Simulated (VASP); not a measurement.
# Ba2SrIrO6 (R-3m) in VASP: single point with r2SCAN

Aim: the single point of Ba2SrIrO6 with r2SCAN.

Everything below comes from runs of VASP 6.6.1. Logs are shortened: lines on timing, memory, paths and dates and some standing lists are left out, and cuts for length are marked.

### 1 The cell of the first run

Symmetry: R-3m, No. 166, trigonal system. The conventional cell has a = 6.158 Å, b = 6.158 Å, c = 14.921 Å, α = 90.00°, β = 90.00°, γ = 120.00°. Ir (site symmetry -3m) has 6 O at 1.93 Å within 2.6 Å. O (site symmetry m) has 1 Ir at 1.93 Å and 1 Sr at 2.41 Å and 4 O at 2.70 to 2.76 Å within 2.8 Å. Ba (site symmetry 3m) has 12 O at 3.06 to 3.09 Å and 4 Ir at 3.72 to 3.77 Å and 4 Sr at 3.74 to 3.76 Å within 4.0 Å. Within 3.2 Å of Sr (site symmetry -3m) lie 6 O at 2.41 Å.

### 2 Single point, r2SCAN

POSCAR reads:

```
Ba2SrIrO6
1.0
    6.1138400000      0.0000000000      0.0000000000
    3.0124540000      5.3201670000      0.0000000000
    3.0124540000      1.7561080000      5.0219740000
Ir O Ba Sr
1 6 2 1
Direct
    0.5000000000      0.5000000000      0.5000000000
    0.7222000000      0.7222000000      0.2747000000
    0.2747000000      0.7222000000      0.7222000000
    0.7222000000      0.2747000000      0.7222000000
    0.2778000000      0.2778000000      0.7253000000
    0.2778000000      0.7253000000      0.2778000000
    0.7253000000      0.2778000000      0.2778000000
    0.2505000000      0.2505000000      0.2505000000
    0.7495000000      0.7495000000      0.7495000000
    0.0000000000      0.0000000000      0.0000000000
```

INCAR.step1 reads:

```
SYSTEM = Ba2SrIrO6
PREC = Accurate
ENCUT = 520
ISMEAR = -1
SIGMA = 0.1
LREAL = .False.
LASPH = .True.
NELM = 80
NBANDS = 48
GGA = PE
ALGO = Normal
EDIFF = 1E-4
LWAVE = .True.
LCHARG = .False.
```

INCAR.step2 reads:

```
SYSTEM = Ba2SrIrO6
PREC = Accurate
ENCUT = 520
EDIFF = 1E-7
ISMEAR = -1
SIGMA = 0.1
LREAL = .False.
LASPH = .True.
NELM = 80
ALGO = Normal
ISIF = 2
LWAVE = .False.
LCHARG = .False.
METAGGA = R2SCAN
LMIXTAU = .True.
NBANDS = 48
ISTART = 1
```

KPOINTS reads:

```
regular mesh
0
Gamma
  7 7 7
  0 0 0
```

Potentials or basis: VASP PAW PBE potentials, release 64 (Ir, O, Ba_sv, Sr_sv).

On the command line:

```sh
cat potpaw_PBE.64/Ir/POTCAR potpaw_PBE.64/O/POTCAR potpaw_PBE.64/Ba_sv/POTCAR potpaw_PBE.64/Sr_sv/POTCAR > POTCAR
cp INCAR.step1 INCAR
mpirun -np 1 vasp_std > vasp.out
cp INCAR.step2 INCAR
mpirun -np 1 vasp_std > vasp.out
```

OUTCAR:

```text
SYSTEM = Ba2SrIrO6
   PREC = Accurate
   ENCUT = 520
   EDIFF = 1E-7
   ISMEAR = -1
   LREAL = .False.
   LASPH = .True.
   NELM = 80
   ISIF = 2
   METAGGA = R2SCAN
   ISTART = 1

 ion  position               nearest neighbor table
   1  0.500  0.500  0.500-   2 1.93   5 1.93   4 1.93   6 1.93   3 1.93   7 1.93   8 3.72   9 3.72
                             8 3.77   9 3.77   8 3.77   9 3.77   9 3.77   8 3.77
   2  0.722  0.722  0.275-   1 1.93  10 2.41   9 3.06   9 3.08   8 3.09   8 3.09
   3  0.275  0.722  0.722-   1 1.93  10 2.41   9 3.06   9 3.08   8 3.09   8 3.09
   4  0.722  0.275  0.722-   1 1.93  10 2.41   9 3.06   9 3.08   8 3.09   8 3.09
   5  0.278  0.278  0.725-   1 1.93  10 2.41   8 3.06   8 3.08   9 3.09   9 3.09
   6  0.278  0.725  0.278-   1 1.93  10 2.41   8 3.06   8 3.08   9 3.09   9 3.09
   7  0.725  0.278  0.278-   1 1.93  10 2.41   8 3.06   8 3.08   9 3.09   9 3.09
   8  0.251  0.251  0.251-   5 3.06   7 3.06   6 3.06   5 3.08   7 3.08   6 3.08   4 3.09   3 3.09
                             4 3.09   3 3.09   2 3.09   2 3.09   1 3.72  10 3.74  10 3.76  10 3.76
   9  0.749  0.749  0.749-   2 3.06   3 3.06   4 3.06   2 3.08   3 3.08   4 3.08   6 3.09   7 3.09
                             6 3.09   7 3.09   5 3.09   5 3.09   1 3.72  10 3.74  10 3.76  10 3.76
  10  0.000  0.000  0.000-   4 2.41   6 2.41   5 2.41   2 2.41   3 2.41   7 2.41   8 3.74   9 3.74
                             9 3.76   8 3.76   9 3.76   8 3.76   8 3.76   9 3.76

  LATTYP: Found a trigonal (rhomboedric) cell.
 ALAT       =     6.1138400000
 COS(alpha) =     0.4927268847

  Lattice vectors:

 A1 = (   6.1138400000,   0.0000000000,   0.0000000000)
 A2 = (   3.0124540000,   5.3201670000,   0.0000000000)
 A3 = (   3.0124540000,   1.7561080000,   5.0219740000)

Analysis of symmetry for initial positions (statically):
=====================================================================
 Subroutine PRICEL returns:
 Original cell was already a primitive cell.

 Routine SETGRP: Setting up the symmetry group for a
 trigonal (rhombohedral) supercell.

 Subroutine GETGRP returns: Found 12 space group operations
 (whereof 12 operations were pure point group operations)
 out of a pool of 12 trial point group operations.

The static configuration has the point symmetry D_3d.

Analysis of symmetry for dynamics (positions and initial velocities):
=====================================================================
 Subroutine PRICEL returns:
 Original cell was already a primitive cell.

 Routine SETGRP: Setting up the symmetry group for a
 trigonal (rhombohedral) supercell.

 Subroutine GETGRP returns: Found 12 space group operations
 (whereof 12 operations were pure point group operations)
 out of a pool of 12 trial point group operations.

The dynamic configuration has the point symmetry D_3d.

[... 122 lines left out ...]
   POTIM  = 0.5000    time-step for ionic-motion
   TEBEG  =    0.0;   TEEND  =   0.0 temperature during run
   PSTRESS=    0.0 pullay stress
   NELECT =      75.0000    total number of electrons
   NUPDOWN=      -1.0000    fix difference up-down
   EMIN   =  10.00;   EMAX   =-10.00  energy-range for DOS
   EFERMI =   0.00;   METHOD = LEGACY
   ISMEAR =    -1;   SIGMA  =   0.10  broadening in eV -4-tet -1-fermi 0-gaus
   EFERMI_NEDOS =   21; number of points for ismear=-14 and -15
   IALGO  =     38    algorithm
   IMIX   =      4    mixing-type and parameters
     AMIX     =   0.40;   BMIX     =  1.00
     AMIX_MAG =   1.60;   BMIX_MAG =  1.00
  volume/ion in A,a.u.               =      16.33       110.23
  Fermi-wavevector in a.u.,A,eV,Ry     =   1.262963  2.386654 21.702323  1.595076
  Thomas-Fermi vector in A             =   2.396344
   LORBIT       =      0    0 simple, 1 ext, 2 COOP (PROOUT), +10 PAW based schemes
   METAGGA = R2SCAN    functional components
   LHFCALC =     F    Hartree Fock is set to
   AEXX    =    0.0000 exact exchange contribution
   IVDW    =     0    specifies the selected vdW correction
   LEPSILON=     F    determine dielectric tensor
   LRPA    =     F    only Hartree local field effects (RPA)
 non-spin polarized calculation
  energy-cutoff  :      520.00
  volume of cell :      163.35
 maximum number of plane-waves:      4447
 NGX is ok and might be reduce to    48
   NGX = 23   NGY = 23   NGZ = 23

 number of electron      75.0000008 magnetization

 Free energy of the ion-electron system (eV)
  ---------------------------------------------------
  ext. energy  EPLUGINS =         0.00000000
  ---------------------------------------------------
  free energy    TOTEN  =      -178.31772447 eV

  energy without entropy =     -178.04475082  energy(sigma->0) =     -178.18123764

 E-fermi :   2.9027     XC(G=0): -10.7559

 val. band max:        2.9010394935   @ k =  -0.4286   0.4286   0.2857
 cond. band min:       2.9040256927   @ k =  -0.4286   0.2857   0.1429
 fundamental gap:      0.0029861992
 Fermi energy:         2.9027202952

 k-point     1 :       0.0000    0.0000    0.0000
  band No.  band energies     occupation
      1     -31.2294      2.00000
      2     -24.9162      2.00000
      3     -24.8396      2.00000
      4     -16.3873      2.00000
      5     -15.7560      2.00000
      6     -15.7560      2.00000
[... 1213 lines left out ...]
     47       8.8819      0.00000
     48       8.9885      0.00000

 [... further k-points ...]
[... 5 lines left out ...]
  --------------------------------------------------------------------------------------
  -------------------------------------------------------------------------------------
  Total       -1.4340169     -2.1926677     -2.3864951      0.6699093      0.2771511      0.4754291
  in kB      -14.0653668    -21.5064938    -23.4076244      6.5707179      2.7184004      4.6631843
  external PRESSURE =     -19.6598283 kB  Pullay stress =       0.0000000 kB

 VOLUME and BASIS-vectors are now :
 -----------------------------------------------------------------------------
  energy-cutoff  :      520.00
  volume of cell :      163.35
      direct lattice vectors                 reciprocal lattice vectors
     6.113840000  0.000000000  0.000000000     0.163563325 -0.092614949 -0.065728166
     3.012454000  5.320167000  0.000000000     0.000000000  0.187964024 -0.065728163
     3.012454000  1.756108000  5.021974000     0.000000000  0.000000000  0.199124886

 POSITION                                       TOTAL-FORCE (eV/Angst)
 -----------------------------------------------------------------------------------
      6.06937      3.53814      2.51099         0.000000      0.000000     -0.000000
      7.41853      4.32463      1.37954         0.440776      0.256950     -0.130286
      6.03066      5.11049      3.62687         0.183969      0.402363      0.285554
      7.41853      2.72971      3.62687         0.440776     -0.038168      0.285554
      4.72022      2.75165      3.64244        -0.440776     -0.256950      0.130286
      4.72022      4.34656      1.39510        -0.440776      0.038168     -0.285554
      6.10809      1.96579      1.39510        -0.183969     -0.402363     -0.285554
      3.04076      1.77261      1.25800        -0.033432     -0.019489     -0.013831
      9.09799      5.30367      3.76397         0.033432      0.019489      0.013831
      0.00000      0.00000      0.00000         0.000000      0.000000     -0.000000
 -----------------------------------------------------------------------------------
    total drift:                                0.000000      0.000000      0.000000

  FREE ENERGIE OF THE ION-ELECTRON SYSTEM (eV)
  ---------------------------------------------------
  free  energy   TOTEN  =      -178.3177244727 eV

  energy  without entropy=     -178.0447508173  energy(sigma->0) =     -178.18123764
```

OUTCAR.step1:

```text
SYSTEM = Ba2SrIrO6
   PREC = Accurate
   ENCUT = 520
   ISMEAR = -1
   LREAL = .False.
   LASPH = .True.
   NELM = 80
[... 1480 lines left out ...]
      3.04076      1.77261      1.25800        -0.029253     -0.017053     -0.012102
      9.09799      5.30367      3.76397         0.029253      0.017053      0.012102
      0.00000      0.00000      0.00000        -0.000000      0.000000     -0.000000
 -----------------------------------------------------------------------------------
    total drift:                                0.000000      0.000000      0.000000

  FREE ENERGIE OF THE ION-ELECTRON SYSTEM (eV)
  ---------------------------------------------------
  free  energy   TOTEN  =       -64.3304169054 eV

  energy  without entropy=      -64.0628638533  energy(sigma->0) =      -64.19664038
```

It took 43 min on 1 thread of Intel Xeon 8259CL, shared host; peak memory 0.6 GiB.

Results:

- Free energy: -178.3177 eV
- Pressure: -2.0 GPa
- Largest force: 0.527 eV/Å
- Band gap on the k mesh: zero (an odd number of electrons rules out a gap without spin polarisation)

Forces on the atoms (eV/Å):
```
Ir   0.000  0.000  0.000
O    0.441  0.257 -0.130
O    0.184  0.402  0.286
O    0.441 -0.038  0.286
O   -0.441 -0.257  0.130
O   -0.441  0.038 -0.286
O   -0.184 -0.402 -0.286
Ba  -0.033 -0.019 -0.014
Ba   0.033  0.019  0.014
Sr   0.000  0.000  0.000
```

Levels at points of the mesh, in eV from the Fermi level:
```tsv
k point	band 35	band 36	band 37	band 38	band 39	band 40
(0.00, 0.00, 0.00)	-1.26	-1.25	-0.20	-0.18	-0.18	3.52
```

Caveat: the PAW data sets were made with another functional, which shifts forces and pressure a little; spin-orbit coupling is left out, which moves the levels of the heavy elements; an odd number of electrons without spin polarisation forces a metal; a magnetic or distorted state may lie lower.
